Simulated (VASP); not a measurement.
# GaFe2 (P-3m1) in VASP: a series of runs

Runs on GaFe2. Level: r2SCAN. Tasks: single point.

Program: VASP 6.6.1. These are calculated values, not measurements. Logs are shortened: lines on timing, memory, paths and dates and some standing lists are left out, and cuts for length are marked.

## Step 1: The cell of the first run

The structure is trigonal, space group P-3m1 (No. 164). The conventional cell has a = 2.653 Å, b = 2.653 Å, c = 6.339 Å, α = 90.00°, β = 90.00°, γ = 120.00°. Within 3.4 Å of Ga (site symmetry -3m) lie 6 Fe at 2.61 Å and 6 Ga at 2.65 Å. Fe (site symmetry 3m) has 9 Fe at 2.61 to 2.65 Å and 3 Ga at 2.61 Å within 3.4 Å.

## Step 2: Single point, r2SCAN, collinear spin, antiferromagnetic start

The input, POSCAR:

```
GaFe2
1.0
    2.6530200000      0.0000000000      0.0000000000
   -1.3265100000      2.2975800000      0.0000000000
    0.0000000000      0.0000000000      6.3390900000
Ga Fe
1 2
Direct
    0.0000000000      0.0000000000      0.0000000000
    0.3333333333      0.6666666667      0.6665600000
    0.6666666667      0.3333333333      0.3334400000
```

The input, INCAR.step1:

```
SYSTEM = GaFe2
PREC = Accurate
ENCUT = 520
ISMEAR = 1
SIGMA = 0.5
LREAL = .False.
LASPH = .True.
NELM = 150
ISPIN = 2
MAGMOM = 0 3.5 -3.5
LMAXMIX = 4
NBANDS = 26
GGA = PE
ALGO = Normal
EDIFF = 1E-4
LWAVE = .True.
LCHARG = .False.
```

The input, INCAR.step2:

```
SYSTEM = GaFe2
PREC = Accurate
ENCUT = 520
EDIFF = 1E-6
ISMEAR = 1
SIGMA = 0.5
LREAL = .False.
LASPH = .True.
NELM = 150
ALGO = Normal
ISIF = 2
LWAVE = .False.
LCHARG = .True.
ISPIN = 2
MAGMOM = 0 3.5 -3.5
LORBIT = 11
LMAXMIX = 4
METAGGA = R2SCAN
LMIXTAU = .True.
LELF = .True.
LVHAR = .True.
NBANDS = 26
ISTART = 1
```

The input, KPOINTS:

```
regular mesh
0
Gamma
  13 13 5
  0 0 0
```

Potentials or basis: VASP PAW PBE potentials, release 64 (Ga_d, Fe).

On the command line:

```sh
$ cat potpaw_PBE.64/Ga_d/POTCAR potpaw_PBE.64/Fe/POTCAR > POTCAR
$ cp INCAR.step1 INCAR
$ mpirun -np 1 vasp_std > vasp.out
$ cp INCAR.step2 INCAR
$ mpirun -np 1 vasp_std > vasp.out
```

OUTCAR:

```text
SYSTEM = GaFe2
   PREC = Accurate
   ENCUT = 520
   EDIFF = 1E-6
   ISMEAR = 1
   LREAL = .False.
   LASPH = .True.
   NELM = 150
   ISIF = 2
   ISPIN = 2
   LORBIT = 11
   METAGGA = R2SCAN
   ISTART = 1

 ion  position               nearest neighbor table
   1  0.000  0.000  0.000-   2 2.61   3 2.61   3 2.61   2 2.61   3 2.61   2 2.61
   2  0.333  0.667  0.667-   3 2.61   3 2.61   3 2.61   1 2.61   1 2.61   1 2.61
   3  0.667  0.333  0.333-   2 2.61   2 2.61   2 2.61   1 2.61   1 2.61   1 2.61

  LATTYP: Found a hexagonal cell.
 ALAT       =     2.6530200000
 C/A-ratio  =     2.3893864351

  Lattice vectors:

 A1 = (   2.6530200000,   0.0000000000,   0.0000000000)
 A2 = (  -1.3265100000,   2.2975800000,   0.0000000000)
 A3 = (   0.0000000000,   0.0000000000,   6.3390900000)

Analysis of symmetry for initial positions (statically):
=====================================================================
 Subroutine PRICEL returns:
 Original cell was already a primitive cell.

 Routine SETGRP: Setting up the symmetry group for a
 hexagonal supercell.

 Subroutine GETGRP returns: Found 12 space group operations
 (whereof 12 operations were pure point group operations)
 out of a pool of 24 trial point group operations.

The static configuration has the point symmetry D_3d.

Analysis of symmetry for dynamics (positions and initial velocities):
=====================================================================
 Subroutine PRICEL returns:
 Original cell was already a primitive cell.

 Routine SETGRP: Setting up the symmetry group for a
 hexagonal supercell.

 Subroutine GETGRP returns: Found 12 space group operations
 (whereof 12 operations were pure point group operations)
 out of a pool of 24 trial point group operations.

The dynamic configuration has the point symmetry D_3d.

Analysis of structural, dynamic, and magnetic symmetry:
=====================================================================
 Subroutine PRICEL returns:
 Original cell was already a primitive cell.

 Routine SETGRP: Setting up the symmetry group for a
 hexagonal supercell.

 Subroutine GETGRP returns: Found 12 space group operations
 (whereof 12 operations were pure point group operations)
 out of a pool of 24 trial point group operations.

The overall configuration has the point symmetry D_3d.

 Subroutine INISYM returns: Found 12 space group operations
 (whereof 12 operations are pure point group operations),
 and found     1 'primitive' translations
[... 120 lines left out ...]
  Thomas-Fermi vector in A             =   2.600866
   LORBIT       =     11    0 simple, 1 ext, 2 COOP (PROOUT), +10 PAW based schemes
   METAGGA = R2SCAN    functional components
   LHFCALC =     F    Hartree Fock is set to
   AEXX    =    0.0000 exact exchange contribution
   IVDW    =     0    specifies the selected vdW correction
   LEPSILON=     F    determine dielectric tensor
   LRPA    =     F    only Hartree local field effects (RPA)
 spin polarized calculation
 Methfessel and Paxton  Order N= 1 SIGMA  =   0.50
  energy-cutoff  :      520.00
  volume of cell :       38.64
 maximum number of plane-waves:      1059
   NGX =  9   NGY =  9   NGZ = 23

 number of electron      28.9999998 magnetization       0.0000000

 number of electron      28.9999998 magnetization      -0.0000000

 Free energy of the ion-electron system (eV)
  ---------------------------------------------------
  ext. energy  EPLUGINS =         0.00000000
  ---------------------------------------------------
  free energy    TOTEN  =       -39.62980916 eV

  energy without entropy =      -39.58112831  energy(sigma->0) =      -39.61358221

 E-fermi :   6.5853     XC(G=0): -13.8369

 val. band max:        6.5840468167   @ k =   0.0000   0.1538   0.2000
 cond. band min:       6.5889386220   @ k =  -0.1538   0.3846   0.2000
 fundamental gap:      0.0048918052
 Fermi energy:         6.5853213897

 spin component 1

 k-point     1 :       0.0000    0.0000    0.0000
  band No.  band energies     occupation
      1      -9.2480      1.00000
      2      -9.1342      1.00000
      3      -9.1342      1.00000
      4      -8.7677      1.00000
      5      -8.7676      1.00000
      6      -5.6931      1.00000
[... 685 lines left out ...]
     25      26.6010      0.00000
     26      27.7841      0.00000

 [... further k-points ...]

 spin component 2

 k-point     1 :       0.0000    0.0000    0.0000
  band No.  band energies     occupation
      1      -9.2480      1.00000
      2      -9.1342      1.00000
      3      -9.1342      1.00000
      4      -8.7677      1.00000
      5      -8.7676      1.00000
      6      -5.6931      1.00000
[... 685 lines left out ...]
     25      26.6010      0.00000
     26      27.7841      0.00000

 [... further k-points ...]

------------------------ aborting loop because EDIFF is reached ----------------------------------------

  FORCE on cell =-STRESS in cart. coord.  units (eV):
  Direction    XX          YY          ZZ          XY          YZ          ZX
  --------------------------------------------------------------------------------------
  -------------------------------------------------------------------------------------
  Total       -0.2776302     -0.2776295      0.0363789      0.0000000     -0.0000000      0.0000000
  in kB      -11.5116922    -11.5116650      1.5084182      0.0000000     -0.0000000      0.0000000
  external PRESSURE =      -7.1716463 kB  Pullay stress =       0.0000000 kB

 VOLUME and BASIS-vectors are now :
 -----------------------------------------------------------------------------
  energy-cutoff  :      520.00
  volume of cell :       38.64
      direct lattice vectors                 reciprocal lattice vectors
     2.653020000  0.000000000  0.000000000     0.376928934  0.217620279  0.000000000
    -1.326510000  2.297580000  0.000000000     0.000000000  0.435240557  0.000000000
     0.000000000  0.000000000  6.339090000     0.000000000  0.000000000  0.157751349

 POSITION                                       TOTAL-FORCE (eV/Angst)
 -----------------------------------------------------------------------------------
      0.00000      0.00000      0.00000        -0.000000      0.000000      0.000000
     -0.00000      1.53172      4.22538         0.000000      0.000000      0.036981
      1.32651      0.76586      2.11371        -0.000000     -0.000000     -0.036981
 -----------------------------------------------------------------------------------
    total drift:                                0.000000     -0.000000     -0.000000

  FREE ENERGIE OF THE ION-ELECTRON SYSTEM (eV)
  ---------------------------------------------------
  free  energy   TOTEN  =       -39.6298091551 eV

  energy  without entropy=      -39.5811283136  energy(sigma->0) =      -39.61358221

 total charge

# of ion       s       p       d       tot
------------------------------------------
    1        0.878   0.887  10.028  11.793
    2        0.440   0.498   6.138   7.076
    3        0.440   0.498   6.138   7.076
--------------------------------------------------
tot          1.758   1.883  22.304  25.945

 magnetization (x)

# of ion       s       p       d       tot
------------------------------------------
    1        0.000   0.000   0.000   0.000
    2        0.016   0.005   2.724   2.745
    3       -0.016  -0.005  -2.724  -2.745
--------------------------------------------------
tot          0.000   0.000   0.000   0.000
```

Run time: 3.8 min. Hardware: 1 thread of Intel Xeon 6975P-C (Granite Rapids), shared host; peak memory 0.27 GiB.

Results:

```yaml
Free_energy: -39.6298 eV
Pressure: -0.7 GPa
Largest_force: 0.037 eV/Å
Net_moment: 0.00 μB per cell
Site_moments: Ga +0.00; Fe +2.75, -2.75 μB
Valence_electrons_inside_the_program's_atomic_spheres: Ga 11.79; Fe 7.08
```

Forces on the atoms (eV/Å):
```
Ga   0.000  0.000  0.000
Fe   0.000  0.000  0.037
Fe   0.000  0.000 -0.037
```

Caveat: the antiferromagnetic order is the one typed at the start, and another may lie lower; the PAW data sets were made with another functional, which shifts forces and pressure a little.

## Step 3: Single point, r2SCAN, collinear spin, antiferromagnetic start

POSCAR is that of step 2.

INCAR.step1: that of step 2 with these lines changed.

```diff
@@ -4,3 +4,3 @@
 ISMEAR = 1
-SIGMA = 0.5
+SIGMA = 0.3
 LREAL = .False.
```

INCAR.step2: that of step 2 with these lines changed.

```diff
@@ -3,5 +3,5 @@
 ENCUT = 520
-EDIFF = 1E-6
+EDIFF = 1E-7
 ISMEAR = 1
-SIGMA = 0.5
+SIGMA = 0.3
 LREAL = .False.
```

KPOINTS is that of step 2.

Potentials or basis: VASP PAW PBE potentials, release 64 (Ga_d, Fe).

On the command line:

```sh
$ cat potpaw_PBE.64/Ga_d/POTCAR potpaw_PBE.64/Fe/POTCAR > POTCAR
$ cp INCAR.step1 INCAR
$ mpirun -np 1 vasp_std > vasp.out
$ cp INCAR.step2 INCAR
$ mpirun -np 1 vasp_std > vasp.out
```

OUTCAR:

```text
SYSTEM = GaFe2
   PREC = Accurate
   ENCUT = 520
   EDIFF = 1E-7
   ISMEAR = 1
   LREAL = .False.
   LASPH = .True.
   NELM = 150
   ISIF = 2
   ISPIN = 2
   LORBIT = 11
   METAGGA = R2SCAN
   ISTART = 1

 ion  position               nearest neighbor table
   1  0.000  0.000  0.000-   2 2.61   3 2.61   3 2.61   2 2.61   3 2.61   2 2.61
   2  0.333  0.667  0.667-   3 2.61   3 2.61   3 2.61   1 2.61   1 2.61   1 2.61
   3  0.667  0.333  0.333-   2 2.61   2 2.61   2 2.61   1 2.61   1 2.61   1 2.61

  LATTYP: Found a hexagonal cell.
 ALAT       =     2.6530200000
 C/A-ratio  =     2.3893864351
[... 1618 lines left out ...]
  energy-cutoff  :      520.00
  volume of cell :       38.64
      direct lattice vectors                 reciprocal lattice vectors
     2.653020000  0.000000000  0.000000000     0.376928934  0.217620279  0.000000000
    -1.326510000  2.297580000  0.000000000     0.000000000  0.435240557  0.000000000
     0.000000000  0.000000000  6.339090000     0.000000000  0.000000000  0.157751349

 POSITION                                       TOTAL-FORCE (eV/Angst)
 -----------------------------------------------------------------------------------
      0.00000      0.00000      0.00000        -0.000000      0.000000      0.000000
     -0.00000      1.53172      4.22538         0.000000      0.000000      0.051882
      1.32651      0.76586      2.11371        -0.000000      0.000000     -0.051882
 -----------------------------------------------------------------------------------
    total drift:                                0.000000     -0.000000     -0.000000

  FREE ENERGIE OF THE ION-ELECTRON SYSTEM (eV)
  ---------------------------------------------------
  free  energy   TOTEN  =       -39.6102084088 eV

  energy  without entropy=      -39.5859538283  energy(sigma->0) =      -39.60212355

 total charge

# of ion       s       p       d       tot
------------------------------------------
    1        0.878   0.887  10.028  11.793
    2        0.440   0.497   6.140   7.076
    3        0.440   0.497   6.140   7.076
--------------------------------------------------
tot          1.757   1.880  22.308  25.945

 magnetization (x)

# of ion       s       p       d       tot
------------------------------------------
    1        0.000   0.000   0.000   0.000
    2        0.015   0.006   2.720   2.742
    3       -0.015  -0.006  -2.720  -2.742
--------------------------------------------------
tot          0.000   0.000   0.000   0.000
```

OUTCAR.step1:

```text
SYSTEM = GaFe2
   PREC = Accurate
   ENCUT = 520
   ISMEAR = 1
   LREAL = .False.
   LASPH = .True.
[... 1640 lines left out ...]
      0.00000      0.00000      0.00000        -0.000000      0.000000      0.000000
     -0.00000      1.53172      4.22538         0.000000      0.000000     -0.441591
      1.32651      0.76586      2.11371         0.000000     -0.000000      0.441591
 -----------------------------------------------------------------------------------
    total drift:                                0.000000     -0.000000     -0.000000

  FREE ENERGIE OF THE ION-ELECTRON SYSTEM (eV)
  ---------------------------------------------------
  free  energy   TOTEN  =       -19.0101375311 eV

  energy  without entropy=      -18.9821694772  energy(sigma->0) =      -19.00081485
```

OSZICAR.step1:

```text
N       E                     dE             d eps       ncg     rms          rms(c)
DAV:   1     0.173788641589E+03    0.17379E+03   -0.12795E+04 10498   0.180E+03
DAV:   2    -0.648834059032E+01   -0.18028E+03   -0.16746E+03  9480   0.338E+02
DAV:   3    -0.213755202114E+02   -0.14887E+02   -0.14346E+02 10478   0.992E+01
DAV:   4    -0.216382841991E+02   -0.26276E+00   -0.26233E+00 11160   0.146E+01
DAV:   5    -0.216431817593E+02   -0.48976E-02   -0.48970E-02 11576   0.193E+00    0.163E+01
DAV:   6    -0.218873189924E+02   -0.24414E+00   -0.28307E+01 11568   0.679E+01    0.174E+01
DAV:   7    -0.189727162707E+02    0.29146E+01   -0.74930E+00 11804   0.403E+01    0.344E+00
DAV:   8    -0.190303031953E+02   -0.57587E-01   -0.33522E-01 10952   0.413E+00    0.168E+00
DAV:   9    -0.190136461439E+02    0.16657E-01   -0.40630E-02 12694   0.226E+00    0.728E-01
DAV:  10    -0.190097204346E+02    0.39257E-02   -0.46825E-03 13430   0.589E-01    0.275E-01
DAV:  11    -0.190102256098E+02   -0.50518E-03   -0.12137E-03 11022   0.279E-01    0.135E-01
DAV:  12    -0.190101375311E+02    0.88079E-04   -0.10135E-04  7688   0.119E-01
   1 F= -.19010138E+02 E0= -.19000815E+02  d E =-.279681E-01  mag=    -0.0000
```

Wall time 5.1 min (1 thread of Intel Xeon 6975P-C (Granite Rapids), shared host); peak memory 0.27 GiB.

What came out:

* Free energy: -39.6102 eV
* Pressure: -0.8 GPa
* Largest force: 0.052 eV/Å
* Net moment: 0.00 μB per cell
* Site moments: Ga +0.00; Fe +2.74, -2.74 μB
* Valence electrons inside the program's atomic spheres: Ga 11.79; Fe 7.08

Forces in eV/Å, atoms in the order of the input:
```
Ga   0.000  0.000  0.000
Fe   0.000  0.000  0.052
Fe   0.000  0.000 -0.052
```

Stress tensor (GPa, compression positive):
```
-1.30  0.00  0.00
 0.00 -1.30  0.00
 0.00  0.00  0.24
```

Caveat: the antiferromagnetic order is the one typed at the start, and another may lie lower; the PAW data sets were made with another functional, which shifts forces and pressure a little.
